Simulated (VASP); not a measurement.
# Si6CO in VASP: a series of runs, part 2 of 2

VASP 6.6.1. Earlier steps stand in the parts before.

### 3 Single point, PBE+D3(BJ)

INCAR reads:

```
PREC = Accurate
ENCUT = 1000
EDIFF = 1E-6
ISMEAR = 0
SIGMA = 0.05
LREAL = False
LASPH = True
NELM = 120
ALGO = Normal
ISIF = 2
LWAVE = False
LCHARG = False
LDIPOL = True
IDIPOL = 3
DIPOL = 0.5 0.5 0.365
GGA = PE
IVDW = 12
NBANDS = 27
GGA_COMPAT = False
NELMDL = -8
```

KPOINTS reads:

```
Automatic mesh
0
Gamma
  9 9 1
```

POSCAR reads:

```
Si6CO
1.0
    3.8155170209      0.0000000000      0.0000000000
   -1.9077585104      3.3043346686      0.0000000000
    0.0000000000      0.0000000000     26.1413829667
Si O C
6 1 1
Direct
    0.6666666667      0.3333333333      0.1530140928
    0.3333333333      0.6666666667      0.1834893547
    0.3333333333      0.6666666667      0.2737601106
    0.6666666667      0.3333333333      0.3029156836
    0.6666666667      0.3333333333      0.3943831624
    0.3333333333      0.6666666667      0.4204591234
    0.3333333333      0.6666666667      0.5734732162
    0.3333333333      0.6666666667      0.6174647679
```

Potentials or basis: VASP PAW PBE potentials, release 64 (Si, O_h, C_h).

Command:

```sh
$ cat potpaw_PBE.64/Si/POTCAR potpaw_PBE.64/O_h/POTCAR potpaw_PBE.64/C_h/POTCAR > POTCAR
$ mpirun -np 1 vasp_std > vasp.out
```

OUTCAR:

```text
PREC = Accurate
   ENCUT = 1000
   EDIFF = 1E-6
   ISMEAR = 0
   LREAL = False
   LASPH = True
   NELM = 120
   ISIF = 2
   GGA = PE
   IVDW = 12
   NELMDL = -8
 IVDW          = 12

 ion  position               nearest neighbor table
   1  0.667  0.333  0.153-   2 2.34   2 2.34   2 2.34
   2  0.333  0.667  0.183-   1 2.34   1 2.34   1 2.34   3 2.36
   3  0.333  0.667  0.274-   4 2.33   4 2.33   4 2.33   2 2.36
   4  0.667  0.333  0.303-   3 2.33   3 2.33   3 2.33   5 2.39
   5  0.667  0.333  0.394-   6 2.31   6 2.31   6 2.31   4 2.39
   6  0.333  0.667  0.420-   5 2.31   5 2.31   5 2.31
   7  0.333  0.667  0.573-   8 1.15
   8  0.333  0.667  0.617-   7 1.15

  LATTYP: Found a hexagonal cell.
 ALAT       =     3.8155170209
 C/A-ratio  =     6.8513343863

  Lattice vectors:

 A1 = (   3.8155170209,   0.0000000000,   0.0000000000)
 A2 = (  -1.9077585104,   3.3043346686,   0.0000000000)
 A3 = (   0.0000000000,   0.0000000000,  26.1413829667)

Analysis of symmetry for initial positions (statically):
=====================================================================
 Subroutine PRICEL returns:
 Original cell was already a primitive cell.

 Routine SETGRP: Setting up the symmetry group for a
 hexagonal supercell.

 Subroutine GETGRP returns: Found  6 space group operations
 (whereof  6 operations were pure point group operations)
 out of a pool of 24 trial point group operations.

The static configuration has the point symmetry C_3v.

Analysis of symmetry for dynamics (positions and initial velocities):
=====================================================================
 Subroutine PRICEL returns:
 Original cell was already a primitive cell.

 Routine SETGRP: Setting up the symmetry group for a
 hexagonal supercell.

 Subroutine GETGRP returns: Found  6 space group operations
 (whereof  6 operations were pure point group operations)
 out of a pool of 24 trial point group operations.

The dynamic configuration has the point symmetry C_3v.

 Subroutine INISYM returns: Found  6 space group operations
[... 130 lines left out ...]
  volume of cell :      329.58
 maximum number of plane-waves:     23719
 NGX is ok and might be reduce to    40
   NGX = 19   NGY = 19   NGZ =135

 dipolmoment           0.000000      0.000000     -0.007331 electrons x Angstroem

 number of electron      34.0000000 magnetization

 dipolmoment           0.000000      0.000000      0.008213 electrons x Angstroem

 Free energy of the ion-electron system (eV)
  ---------------------------------------------------
  ext. energy  EPLUGINS =         0.00000000
  ---------------------------------------------------
  free energy    TOTEN  =       -45.00167933 eV

  energy without entropy =      -44.99876069  energy(sigma->0) =      -45.00022001

 E-fermi :  -0.2885     XC(G=0):  -4.9617

 val. band max:       -0.3099609023   @ k =   0.0000   0.0000   0.0000
 cond. band min:      -0.1979152972   @ k =   0.2222   0.1111   0.0000
 fundamental gap:      0.1120456051
 Fermi energy:        -0.2885231367

 k-point     1 :       0.0000    0.0000    0.0000
  band No.  band energies     occupation
      1     -25.1529      2.00000
      2     -12.1426      2.00000
      3     -11.3304      2.00000
      4     -10.3967      2.00000
      5     -10.2743      2.00000
      6      -7.5402      2.00000
[... 349 lines left out ...]
     26       5.6362      0.00000
     27       5.7640      0.00000

------------------------ aborting loop because EDIFF is reached ----------------------------------------

 vacuum level on the upper side and lower side of the slab       (xc-potential included)        -0.134        -0.248

 Edisp (eV)   -1.76186

 E8    (eV) :    -0.7349

  FORCE on cell =-STRESS in cart. coord.  units (eV):
  Direction    XX          YY          ZZ          XY          YZ          ZX
  --------------------------------------------------------------------------------------
  -------------------------------------------------------------------------------------
  Total       0.66891     0.66891    -2.14653     0.00000    -0.00000     0.00000
  in kB       3.25171     3.25171   -10.43475     0.00000    -0.00000     0.00000
  external pressure =       -1.31 kB  Pullay stress =        0.00 kB

 VOLUME and BASIS-vectors are now :
 -----------------------------------------------------------------------------
  energy-cutoff  :     1000.00
  volume of cell :      329.58
      direct lattice vectors                 reciprocal lattice vectors
     3.815517021  0.000000000  0.000000000     0.262087679  0.151316392  0.000000000
    -1.907758510  3.304334669  0.000000000     0.000000000  0.302632784  0.000000000
     0.000000000  0.000000000 26.141382967     0.000000000  0.000000000  0.038253523

 POSITION                                       TOTAL-FORCE (eV/Angst)
 -----------------------------------------------------------------------------------
      1.90776      1.10144      4.00000        -0.000000     -0.000000      0.504176
     -0.00000      2.20289      4.79667         0.000000     -0.000000     -0.597881
     -0.00000      2.20289      7.15647        -0.000000     -0.000000      0.119020
      1.90776      1.10144      7.91863         0.000000     -0.000000     -0.004014
      1.90776      1.10144     10.30972         0.000000     -0.000000     -0.000480
     -0.00000      2.20289     10.99138        -0.000000     -0.000000     -0.000127
     -0.00000      2.20289     14.99138         0.000000      0.000000      1.521375
     -0.00000      2.20289     16.14138        -0.000000      0.000000     -1.542070
 -----------------------------------------------------------------------------------
    total drift:                                0.000000     -0.000000      0.000316

  FREE ENERGIE OF THE ION-ELECTRON SYSTEM (eV)
  ---------------------------------------------------
  free  energy   TOTEN  =       -46.7635370160 eV

  energy  without entropy=      -46.7606183776  energy(sigma->0) =      -46.76207770

 vacuum level on the upper side and lower side of the slab         4.410         4.309
```

OSZICAR:

```text
N       E                     dE             d eps       ncg     rms          rms(c)
DAV:   1     0.243417793247E+03    0.24342E+03   -0.16642E+04   648   0.159E+03
DAV:   2    -0.115933976630E+01   -0.24458E+03   -0.23207E+03   934   0.215E+02
DAV:   3    -0.447206557884E+02   -0.43561E+02   -0.42968E+02   952   0.850E+01
[... 19 lines left out ...]
DAV:  23    -0.450016362144E+02   -0.63445E-06   -0.17989E-04   826   0.235E-02    0.503E-03
DAV:  24    -0.450016571383E+02   -0.20924E-04   -0.57157E-06   866   0.860E-03    0.344E-03
DAV:  25    -0.450016728747E+02   -0.15736E-04   -0.14384E-06   687   0.396E-03    0.219E-03
DAV:  26    -0.450016787072E+02   -0.58326E-05   -0.24675E-06   634   0.339E-03    0.201E-03
DAV:  27    -0.450016793255E+02   -0.61825E-06   -0.61768E-07   582   0.212E-03
   1 F= -.46763537E+02 E0= -.46762078E+02  d E =-.291864E-02
```

Wall time 9.6 min (1 thread of Intel Xeon Platinum 8259CL at 2.50GHz (Skylake/Cascade Lake), shared host); peak memory 0.94 GiB.

What came out:

```yaml
Free_energy: -46.7635 eV
Largest_force: 1.542 eV/Å
Band_gap_on_the_k_mesh: zero (bands 17 and 18 overlap by 0.08 eV)
Dispersion_energy_per_atom: -0.220 eV
```

Forces on the atoms (eV/Å):
```
Si   0.000  0.000  0.504
Si   0.000  0.000 -0.598
Si   0.000  0.000  0.119
Si   0.000  0.000 -0.004
Si   0.000  0.000  0.000
Si   0.000  0.000  0.000
O    0.000  0.000  1.521
C    0.000  0.000 -1.542
```

The gap in the log of VASP goes by the Fermi energy; the results here count the filled bands.